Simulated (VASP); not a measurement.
# MnS: the band gap up a ladder of functionals, part 6 of 7

Wanted: bands and gap of MnS from one functional after another. The start cell is built, not measured: it takes the structure of a Materials Project entry for MnSe (space group 225 there), with some of its atoms replaced by other elements, volume scaled by an estimate. LASPH is on for some levels and off for others; the table marks which.

VASP 6.6.1, plane waves and PAW; the level of theory is named at each step.

Still holding for the runs below: The cell holds one magnetic atom, so no antiferromagnetic order fits into it. Experiment finds antiferromagnetic order in this phase (below 150 K, arxiv:1108.4537), so this ferromagnetic run describes another state.

So far. Step 8 (Bands with TB-mBJ): There is no gap at this level. Step 9 (Starting orbitals for the hybrid): The run ends at a pressure of -0.62 GPa. The relaxed cell has a = 5.112 Å (conventional setting).

### 10. Bands with HSE06

This step: HSE06, spin-polarised from a ferromagnetic start (one magnetic atom a cell); plane waves and PAW (Mn_pv, S) (VASP 6.6.1).

HSE06 mixes in a quarter of exact exchange at short range, at far higher cost; in semiconductors this cures much of the gap error, while metals seldom gain.

The input, INCAR:

```
SYSTEM = MnS
PREC = Accurate
ENCUT = 400
EDIFF = 1E-06
NELM = 100
ISMEAR = 0
SIGMA = 0.02
LREAL = .FALSE.
ALGO = Normal
LHFCALC = .TRUE.
AEXX = 0.25
GGA = PE
HFSCREEN = 0.2
LASPH = .TRUE.
NBANDS = 16
ISPIN = 2
MAGMOM = 4 0
LMAXMIX = 4
PRECFOCK = Fast
LORBIT = 11
LWAVE = .FALSE.
LCHARG = .FALSE.
KPAR = 4
```

The input, POSCAR:

```
MnS
1.0
    0.0000000000      2.5558353322      2.5558353322
    2.5558353322      0.0000000000      2.5558353322
    2.5558353322      2.5558353322      0.0000000000
Mn S
1 1
Direct
    0.0000000000      0.0000000000      0.0000000000
    0.5000000000      0.5000000000      0.5000000000
```

The input, KPOINTS:

```
Automatic mesh
0
Gamma
5 5 5
0 0 0
```

The input, KPOINTS_OPT:

```
Line mode
6
Line-mode
Reciprocal
  0.00000000   0.00000000   0.00000000 GAMMA
  0.50000000   0.00000000   0.50000000 X

  0.50000000   0.00000000   0.50000000 X
  0.50000000   0.25000000   0.75000000 W

  0.50000000   0.25000000   0.75000000 W
  0.37500000   0.37500000   0.75000000 K

  0.37500000   0.37500000   0.75000000 K
  0.00000000   0.00000000   0.00000000 GAMMA

  0.00000000   0.00000000   0.00000000 GAMMA
  0.50000000   0.50000000   0.50000000 L

  0.50000000   0.50000000   0.50000000 L
  0.62500000   0.25000000   0.62500000 U

  0.62500000   0.25000000   0.62500000 U
  0.50000000   0.25000000   0.75000000 W

  0.50000000   0.25000000   0.75000000 W
  0.50000000   0.50000000   0.50000000 L

  0.50000000   0.50000000   0.50000000 L
  0.37500000   0.37500000   0.75000000 K

  0.62500000   0.25000000   0.62500000 U
  0.50000000   0.00000000   0.50000000 X
```

PAW data sets: Mn_pv and S (PBE family, release 64).

The run starts from files that an earlier step left in the folder.

The run is started by

```sh
$ mpirun -np 4 vasp_std
```

The program printed:

```text
[banner, memory and clock lines left out]
running    4 mpi-ranks, on    1 nodes
[...]
LDA part: xc-table for (Slater+PW92), standard interpolation
 found WAVECAR, reading the header
 POSCAR, INCAR and KPOINTS ok, starting setup
[...]
reading WAVECAR
 the WAVECAR file was read successfully
 initial charge from wavefunction
 entering main loop
       N       E                     dE             d eps       ncg     rms          rms(c)
DAV:   1    -0.203083682639E+02   -0.20308E+02   -0.52848E-01   664   0.108E+01    0.453E+00
DAV:   2    -0.204367825017E+02   -0.12841E+00   -0.21081E-01   696   0.486E+00    0.311E+00
DAV:   3    -0.204376003658E+02   -0.81786E-03   -0.39460E-02   688   0.166E+00    0.180E+00
DAV:   4    -0.204390791175E+02   -0.14788E-02   -0.58225E-03   664   0.694E-01    0.108E+00
[...]
DAV:   9    -0.204398388906E+02   -0.43660E-05   -0.97189E-06   664   0.291E-02    0.694E-02
DAV:  10    -0.204398425314E+02   -0.36408E-05   -0.28522E-06   672   0.159E-02    0.394E-02
DAV:  11    -0.204398429220E+02   -0.39057E-06   -0.11109E-06   592   0.102E-02
   1 F= -.20439843E+02 E0= -.20439843E+02  d E =-.218158E-42  mag=     5.0016
 Start KPOINTS_OPT (optional k-point list driver)
k-point batch [1-10\60]
       N       E                     dE             ncg
DAV:   1    -0.938055467033E+03   -0.56793E+04      696
DAV:   2    -0.241263230524E+04   -0.14746E+04      720
DAV:   3    -0.247747849658E+04   -0.64846E+02      760
DAV:   4    -0.247865923081E+04   -0.11807E+01      848
DAV:   5    -0.247867998982E+04   -0.20759E-01      824
DAV:   6    -0.247868060012E+04   -0.61030E-03      808
DAV:   7    -0.247868062400E+04   -0.23877E-04      792
DAV:   8    -0.247868062503E+04   -0.10314E-05      696
DAV:   9    -0.247868062513E+04   -0.96422E-07      600
[...]
k-point batch [51-60\60]
       N       E                     dE             ncg
DAV:   1    -0.929500630161E+03   -0.75190E+04      656
DAV:   2    -0.243079563292E+04   -0.15013E+04      704
DAV:   3    -0.249649347772E+04   -0.65698E+02      792
DAV:   4    -0.249769145606E+04   -0.11980E+01      832
DAV:   5    -0.249771129014E+04   -0.19834E-01      816
DAV:   6    -0.249771182270E+04   -0.53256E-03      808
DAV:   7    -0.249771184252E+04   -0.19825E-04      800
DAV:   8    -0.249771184332E+04   -0.79115E-06      664
```

The job ended after 5.5 min (4 MPI ranks of Intel Xeon 6975P-C (Granite Rapids), shared host; peak memory 0.97 GiB).

Parts of OUTCAR (step 10):

```text
 POSITION                                       TOTAL-FORCE (eV/Angst)
 -----------------------------------------------------------------------------------
      0.00000      0.00000      0.00000        -0.000000     -0.000000     -0.000000
      2.55584      2.55584      2.55584         0.000000      0.000000      0.000000
 -----------------------------------------------------------------------------------
    total drift:                                0.000000     -0.000000      0.000001

  FREE ENERGIE OF THE ION-ELECTRON SYSTEM (eV)
  ---------------------------------------------------
  free  energy   TOTEN  =       -20.4398429220 eV

  energy  without entropy=      -20.4398429220  energy(sigma->0) =      -20.43984292

 magnetization (x)
# of ion       s       p       d       tot
------------------------------------------
    1        0.044   0.037   4.458   4.538
    2        0.025   0.101   0.000   0.127
--------------------------------------------------
tot          0.069   0.138   4.458   4.665

[... 1 part as in an earlier step ...]

[... 2 further parts left out ...]
[key lines of the parts left out:]
E-fermi :   6.8875
```

The k-mesh is coarse for exact exchange; levels may shift by about 0.1 eV on a finer one. Direct gaps are counted within one spin. The valence top and the conduction bottom belong to opposite spins.

Spin up. The electronic bands at the labelled points (eV, zero at the valence-band top; v1 is the highest filled band, c1 the lowest empty one):

```csv
point,v4,v3,v2,v1,c1,c2
Γ,-5.20,-2.02,-2.02,-2.02,3.16,9.68
0.40 of the way,-5.12,-2.36,-2.36,-2.34,5.58,7.53
X,-4.55,-3.95,-3.94,-3.94,1.78,6.12
0.60 of the way,-4.34,-4.18,-3.94,-3.18,3.64,6.91
W,-4.19,-4.09,-4.09,-3.06,5.38,8.03
0.40 of the way,-4.45,-4.14,-3.78,-2.80,4.66,7.51
K,-4.63,-4.15,-3.65,-2.17,3.49,7.28
0.60 of the way,-4.91,-3.34,-2.39,-0.53,5.52,7.61
Γ,-5.20,-2.02,-2.02,-2.02,3.16,9.68
0.40 of the way,-5.04,-3.55,-1.25,-1.25,4.72,8.12
L,-4.69,-4.02,0.00,0.00,3.66,6.39
0.40 of the way,-4.69,-4.06,-1.39,-0.58,4.62,6.14
U,-4.63,-4.15,-3.65,-2.17,3.49,7.28
0.60 of the way,-4.45,-4.14,-3.78,-2.80,4.66,7.51
W,-4.19,-4.09,-4.09,-3.06,5.38,8.03
0.40 of the way,-4.68,-4.11,-2.68,-1.75,5.45,6.09
L,-4.69,-4.02,0.00,0.00,3.66,6.39
0.60 of the way,-4.68,-4.09,-2.41,-1.12,4.39,6.92
K,-4.63,-4.15,-3.65,-2.17,3.49,7.28
jump to U,-4.63,-4.15,-3.65,-2.17,3.49,7.28
0.60 of the way,-4.48,-4.40,-3.72,-3.48,2.21,6.30
X,-4.55,-3.95,-3.94,-3.94,1.78,6.12
```

Of the projections kept (Mn, S), the largest for each band there; the rest of the weight can lie on other orbitals:

```csv
point,v4,v3,v2,v1,c1,c2
Γ,Mn 1.00,S 0.95,S 0.95,S 0.95,S 0.55,Mn 1.00
X,Mn 1.00,Mn 0.94,S 0.87,S 0.87,Mn 0.90,Mn 1.00
W,Mn 0.95,Mn 0.80,Mn 0.80,Mn 0.78,Mn 0.60,Mn 0.84
K,Mn 1.00,Mn 0.91,Mn 0.86,Mn 0.52,Mn 0.82,Mn 0.52
Γ,Mn 1.00,S 0.95,S 0.95,S 0.95,S 0.55,Mn 1.00
L,Mn 1.00,Mn 0.93,S 0.55,S 0.55,Mn 0.52,Mn 1.00
```

The electronic bands as a text plot (rows in eV, shown from -8.0 to 5.7 only):

```
    5.4 |   +         +     ++++                 ++++++
    4.8 |            + +             +      +             +
    4.3 | ++              ++    +     ++   + +  +      + + +
    3.7 |    ++     +   ++         ++   +++   ++        +   ++
    3.1 |+                       ++                           +
    2.6 |          +
    2.0 |      ++++                                            ++
    1.4 |
    0.8 |
    0.3 |                                **             *
   -0.3 |                   ****        *  *           * *
   -0.9 |                 **          **    **       **   **
   -1.4 |                       *    *      * *      **   * *
   -2.0 |***            **      *****          *    *        *
   -2.6 |   ***        *      ***  **        *  *  **      *  *
   -3.1 |    ****  ****     ****              *  **         *
   -3.7 |      ***************       ***       *** *         ****
   -4.3 |        *********              *************************
   -4.9 |   ******     **********    ************  ************ *
   -5.4 |******** **          *******                          *
   -6.0 |        ***** ***  ****     ***     ****  **      ******
   -6.6 |   *    ***************        *************************
   -7.1 |    ****         ****        **      *    **       *
   -7.7 |                               *   **       **   **
         Γ       X    W  K        Γ      L     U  W     L   K|U X
```

The gap is 0.51 eV, between states of opposite spin. PBE gave none; this run took 28 times the core time, on fewer points of the path.

### 11. Bands with LAK

This step: LAK, spin-polarised from a ferromagnetic start (one magnetic atom a cell); plane waves and PAW (Mn_pv, S) (VASP 6.6.1).

LAK is a meta-GGA built to open gaps without exact exchange.

The input, INCAR:

```
SYSTEM = MnS
PREC = Accurate
ENCUT = 400
EDIFF = 1E-06
NELM = 100
ISMEAR = 0
SIGMA = 0.02
LREAL = .FALSE.
ALGO = Normal
METAGGA = LAK
LASPH = .TRUE.
NBANDS = 22
ISPIN = 2
MAGMOM = 4 0
LMAXMIX = 4
LORBIT = 11
LWAVE = .FALSE.
LCHARG = .FALSE.
KPAR = 4
```

POSCAR is that of step 10.

KPOINTS is that of step 10.

Changes to KPOINTS_OPT since step 10:

```diff
@@ -1,3 +1,3 @@
 Line mode
-6
+16
 Line-mode
```

The run is started by

```sh
$ mpirun -np 4 vasp_std
```

The program printed:

```text
[... set-up lines as in an earlier step ...]
 entering main loop
       N       E                     dE             d eps       ncg     rms          rms(c)
DAV:   1     0.146606997640E+03    0.14661E+03   -0.85041E+03   880   0.754E+02
DAV:   2    -0.498748636059E+01   -0.15159E+03   -0.14305E+03   970   0.249E+02
DAV:   3    -0.115140400542E+02   -0.65266E+01   -0.64724E+01  1018   0.574E+01
DAV:   4    -0.115743836694E+02   -0.60344E-01   -0.60329E-01   958   0.564E+00
[...]
DAV:  17    -0.324993618239E+01    0.79471E-05   -0.60786E-07   866   0.582E-03    0.163E-02
DAV:  18    -0.324991547712E+01    0.20705E-04   -0.22316E-07   638   0.450E-03    0.588E-03
DAV:  19    -0.324991513133E+01    0.34579E-06   -0.10496E-07   506   0.282E-03
   1 F= -.32499151E+01 E0= -.32496005E+01  d E =-.629302E-03  mag=     4.9040
 Start KPOINTS_OPT (optional k-point list driver)
k-point batch [1-10\160]
       N       E                     dE             ncg
DAV:   1    -0.637756747290E+03   -0.25648E+04      888
DAV:   2    -0.217174114662E+04   -0.15340E+04      988
DAV:   3    -0.223772072521E+04   -0.65980E+02      958
DAV:   4    -0.223837038941E+04   -0.64966E+00      928
DAV:   5    -0.223838160391E+04   -0.11214E-01      966
DAV:   6    -0.223838192192E+04   -0.31802E-03     1050
DAV:   7    -0.223838193035E+04   -0.84242E-05      924
DAV:   8    -0.223838193060E+04   -0.25148E-06      490
[...]
k-point batch [151-160\160]
       N       E                     dE             ncg
DAV:   1    -0.702582576040E+03   -0.73336E+04      880
DAV:   2    -0.221409028305E+04   -0.15115E+04      892
DAV:   3    -0.228058504825E+04   -0.66495E+02     1124
DAV:   4    -0.228130990490E+04   -0.72486E+00      976
DAV:   5    -0.228132207297E+04   -0.12168E-01     1118
DAV:   6    -0.228132240533E+04   -0.33236E-03     1066
DAV:   7    -0.228132241608E+04   -0.10749E-04     1110
DAV:   8    -0.228132241639E+04   -0.31365E-06      774
```

The job ended after 38 s (4 MPI ranks; peak memory 0.59 GiB).

OUTCAR, selected parts (step 11):

```text
  Total        1.6141888      1.6141888      1.6141888     -0.0000000     -0.0000000      0.0000000
  in kB       77.4526544     77.4526544     77.4526544     -0.0000000     -0.0000000      0.0000000
  external PRESSURE =      77.4526544 kB  Pullay stress =       0.0000000 kB

 POSITION                                       TOTAL-FORCE (eV/Angst)
 -----------------------------------------------------------------------------------
      0.00000      0.00000      0.00000        -0.000000     -0.000000     -0.000000
      2.55584      2.55584      2.55584         0.000000      0.000000      0.000000
 -----------------------------------------------------------------------------------
    total drift:                                0.000000     -0.000000     -0.000000

  FREE ENERGIE OF THE ION-ELECTRON SYSTEM (eV)
  ---------------------------------------------------
  free  energy   TOTEN  =        -3.2499151313 eV

  energy  without entropy=       -3.2492858294  energy(sigma->0) =       -3.24960048

 magnetization (x)
# of ion       s       p       d       tot
------------------------------------------
    1        0.036   0.030   4.381   4.446
    2        0.031   0.117   0.000   0.148
--------------------------------------------------
tot          0.066   0.147   4.381   4.594

[... 2 parts as in an earlier step ...]

[... 1 further part left out ...]
[key lines of the parts left out:]
E-fermi :   7.4448
```

At this level the cell is under a pressure of 7.7 GPa, so at these settings it is away from equilibrium.

Spin up. The electronic bands at the labelled points (eV, zero at the Fermi level; # counts the bands kept):

```csv
point,#5,#6,#7,#8,#9,#10,#11
Γ,-3.95,-2.24,-2.24,-2.24,3.15,9.14,9.14
0.47 of the way,-3.84,-2.38,-2.38,-1.81,4.80,6.94,7.67
X,-3.70,-3.37,-3.37,-2.77,1.49,5.89,11.84
0.53 of the way,-3.37,-3.30,-3.05,-2.54,2.90,6.43,10.03
W,-3.24,-3.24,-2.98,-2.40,4.80,7.73,7.88
0.53 of the way,-3.43,-3.17,-2.75,-2.11,3.85,7.00,8.97
K,-3.45,-3.15,-2.69,-1.78,3.17,6.86,9.51
0.53 of the way,-3.63,-2.72,-2.31,-0.18,5.62,7.15,7.31
Γ,-3.95,-2.24,-2.24,-2.24,3.15,9.14,9.14
0.53 of the way,-3.75,-3.12,-0.75,-0.75,4.61,7.67,7.67
L,-3.51,-3.04,0.17,0.17,3.64,6.02,6.02
0.47 of the way,-3.50,-3.10,-1.24,-0.49,4.40,5.92,7.26
U,-3.45,-3.15,-2.69,-1.78,3.17,6.86,9.51
0.53 of the way,-3.42,-3.18,-2.78,-2.17,4.02,7.05,8.77
W,-3.24,-3.24,-2.98,-2.40,4.80,7.73,7.88
0.47 of the way,-3.51,-3.13,-1.74,-1.09,5.03,5.55,8.17
L,-3.51,-3.04,0.17,0.17,3.64,6.02,6.02
0.53 of the way,-3.50,-3.11,-1.52,-0.65,4.28,6.19,7.59
K,-3.45,-3.15,-2.69,-1.78,3.17,6.86,9.51
jump to U,-3.45,-3.15,-2.69,-1.78,3.17,6.86,9.51
0.53 of the way,-3.39,-3.32,-2.92,-2.71,2.01,6.09,11.04
X,-3.70,-3.37,-3.37,-2.77,1.49,5.89,11.84
```

Of the projections kept (Mn, S), the largest for each band there; the rest of the weight can lie on other orbitals:

```csv
point,#5,#6,#7,#8,#9,#10,#11
Γ,Mn 1.00,S 0.95,S 0.95,S 0.95,Mn 0.52,Mn 1.00,Mn 1.00
X,Mn 1.00,Mn 1.00,Mn 1.00,Mn 0.95,Mn 0.91,Mn 1.00,S 0.77
W,Mn 0.89,Mn 0.89,Mn 0.96,Mn 0.87,Mn 0.65,Mn 0.86,S 0.58
K,Mn 1.00,Mn 0.95,Mn 0.93,Mn 0.67,Mn 0.83,Mn 0.57,S 0.78
Γ,Mn 1.00,S 0.95,S 0.95,S 0.95,Mn 0.52,Mn 1.00,Mn 1.00
L,Mn 1.00,Mn 0.95,Mn 0.55,Mn 0.55,Mn 0.56,Mn 1.00,Mn 1.00
```

There is no gap at this level.

### 12. Bands with TPSS

This step: TPSS, spin-polarised from a ferromagnetic start (one magnetic atom a cell); plane waves and PAW (Mn_pv, S) (VASP 6.6.1).

TPSS is an older meta-GGA.

Changes to INCAR since step 11:

```diff
@@ -9,3 +9,3 @@
 ALGO = Normal
-METAGGA = LAK
+METAGGA = TPSS
 LASPH = .TRUE.
```

POSCAR is that of step 11.

KPOINTS is that of step 11.

KPOINTS_OPT is that of step 11.

The run is started by

```sh
$ mpirun -np 4 vasp_std
```

The program printed:

```text
[... set-up lines as in an earlier step ...]
 entering main loop
       N       E                     dE             d eps       ncg     rms          rms(c)
DAV:   1     0.136977820143E+03    0.13698E+03   -0.89316E+03   880   0.802E+02
DAV:   2    -0.149442734468E+02   -0.15192E+03   -0.14282E+03   994   0.255E+02
DAV:   3    -0.223233821130E+02   -0.73791E+01   -0.72995E+01  1036   0.657E+01
DAV:   4    -0.223868006077E+02   -0.63418E-01   -0.63407E-01   934   0.606E+00
[...]
DAV:  14    -0.268783692936E+02    0.28322E-05   -0.25729E-06   970   0.131E-02    0.166E-02
DAV:  15    -0.268783710899E+02   -0.17964E-05   -0.32177E-06   928   0.173E-02    0.289E-03
DAV:  16    -0.268783709913E+02    0.98602E-07   -0.50600E-07   458   0.794E-03
   1 F= -.26878371E+02 E0= -.26878032E+02  d E =-.678418E-03  mag=     4.5520
 Start KPOINTS_OPT (optional k-point list driver)
k-point batch [1-10\160]
       N       E                     dE             ncg
DAV:   1    -0.630341097068E+03   -0.25574E+04      896
DAV:   2    -0.210959665891E+04   -0.14793E+04      988
DAV:   3    -0.217232646184E+04   -0.62730E+02      952
DAV:   4    -0.217285653988E+04   -0.53008E+00      886
DAV:   5    -0.217286319698E+04   -0.66571E-02      934
DAV:   6    -0.217286333684E+04   -0.13986E-03      916
DAV:   7    -0.217286334048E+04   -0.36448E-05      894
DAV:   8    -0.217286334057E+04   -0.94721E-07      536
[...]
k-point batch [151-160\160]
       N       E                     dE             ncg
DAV:   1    -0.700203841316E+03   -0.73313E+04      888
DAV:   2    -0.215586652037E+04   -0.14557E+04      886
DAV:   3    -0.222025215597E+04   -0.64386E+02     1092
DAV:   4    -0.222090741491E+04   -0.65526E+00     1006
DAV:   5    -0.222091630182E+04   -0.88869E-02     1054
DAV:   6    -0.222091650527E+04   -0.20345E-03     1024
DAV:   7    -0.222091651113E+04   -0.58626E-05     1068
DAV:   8    -0.222091651129E+04   -0.16059E-06      794
```

It took 37 s on 4 MPI ranks; peak memory 0.61 GiB; 2.4 min of CPU time.

OUTCAR, selected parts (step 12):

```text
  Total       -0.4857388     -0.4857388     -0.4857388     -0.0000000     -0.0000000      0.0000000
  in kB      -23.3069160    -23.3069160    -23.3069160     -0.0000000     -0.0000000      0.0000000
  external PRESSURE =     -23.3069160 kB  Pullay stress =       0.0000000 kB

  FREE ENERGIE OF THE ION-ELECTRON SYSTEM (eV)
  ---------------------------------------------------
  free  energy   TOTEN  =       -26.8783709913 eV

  energy  without entropy=      -26.8776925736  energy(sigma->0) =      -26.87803178

 magnetization (x)
# of ion       s       p       d       tot
------------------------------------------
    1        0.041   0.040   4.111   4.191
    2        0.027   0.050   0.000   0.078
--------------------------------------------------
tot          0.068   0.090   4.111   4.269

[... 3 parts as in an earlier step ...]

[... 1 further part left out ...]
[key lines of the parts left out:]
E-fermi :   7.4236
```

At this level the cell is under a tension of 2.3 GPa, so at these settings it is away from equilibrium.

Spin up. Electronic bands along the path, in eV, zero at the Fermi level; # counts the bands kept:

```csv
point,#5,#6,#7,#8,#9,#10,#11,#12
Γ,-3.58,-2.17,-2.17,-2.17,2.01,8.59,8.59,8.59
0.47 of the way,-3.46,-2.18,-2.18,-1.74,4.20,6.20,6.64,8.94
X,-3.31,-2.99,-2.99,-2.42,0.94,5.22,10.45,12.55
0.53 of the way,-2.99,-2.94,-2.72,-2.32,2.39,5.71,8.99,9.46
W,-2.94,-2.94,-2.62,-2.25,4.36,6.94,7.04,7.04
0.53 of the way,-3.05,-2.83,-2.45,-1.96,3.34,6.24,8.04,8.23
K,-3.07,-2.80,-2.40,-1.62,2.60,6.12,8.50,9.28
0.53 of the way,-3.26,-2.52,-2.11,-0.05,4.59,6.34,6.66,7.05
Γ,-3.58,-2.17,-2.17,-2.17,2.01,8.59,8.59,8.59
0.53 of the way,-3.40,-2.88,-0.61,-0.61,3.61,7.06,7.06,7.19
L,-3.14,-2.72,0.32,0.32,2.61,5.40,5.40,9.16
0.47 of the way,-3.13,-2.78,-1.12,-0.36,3.61,5.21,6.65,8.55
U,-3.07,-2.80,-2.40,-1.62,2.60,6.12,8.50,9.28
0.53 of the way,-3.05,-2.84,-2.47,-2.02,3.51,6.28,7.92,8.02
W,-2.94,-2.94,-2.62,-2.25,4.36,6.94,7.04,7.04
0.47 of the way,-3.15,-2.81,-1.56,-0.97,4.52,4.67,7.48,8.05
L,-3.14,-2.72,0.32,0.32,2.61,5.40,5.40,9.16
0.53 of the way,-3.13,-2.79,-1.37,-0.52,3.55,5.44,6.97,8.35
K,-3.07,-2.80,-2.40,-1.62,2.60,6.12,8.50,9.28
jump to U,-3.07,-2.80,-2.40,-1.62,2.60,6.12,8.50,9.28
0.53 of the way,-3.01,-2.95,-2.69,-2.39,1.48,5.41,9.84,11.29
X,-3.31,-2.99,-2.99,-2.42,0.94,5.22,10.45,12.55
```

Of the projections kept (Mn, S), the largest for each band there; the rest of the weight can lie on other orbitals:

```csv
point,#5,#6,#7,#8,#9,#10,#11,#12
Γ,Mn 1.00,S 0.95,S 0.95,S 0.95,S 0.57,Mn 1.00,Mn 1.00,Mn 1.00
X,Mn 1.00,Mn 1.00,Mn 1.00,Mn 0.96,Mn 0.88,Mn 1.00,S 0.81,Mn 0.60
W,Mn 0.90,Mn 0.90,Mn 0.96,Mn 0.91,Mn 0.58,Mn 0.85,S 0.61,S 0.61
K,Mn 1.00,Mn 0.96,Mn 0.94,Mn 0.71,Mn 0.80,Mn 0.53,S 0.80,Mn 0.73
Γ,Mn 1.00,S 0.95,S 0.95,S 0.95,S 0.57,Mn 1.00,Mn 1.00,Mn 1.00
L,Mn 1.00,Mn 0.95,Mn 0.57,Mn 0.57,Mn 0.53,Mn 1.00,Mn 1.00,S 0.53
```

There is no gap at this level.

[end of part 6 of 7]

[Lines on the potential files, build, host, timing and source positions are cut from VASP's logs without a mark.]

[Logs are printed without paths, hosts, clocks, repeated set-up lines and the standing remarks that a program may print on its own settings, such as how far it seeks lower states.]

[Hosts, paths, dates, database ids (printed as entryN), source tags and the programs' standing remarks are cut or masked in the printed files.]

[A measured line is paired with the nearest computed mode of its activity, which favours agreement.]

[In band tables of VASP the shares of atoms and orbitals are scaled to a sum of 1 inside the atoms' spheres.]
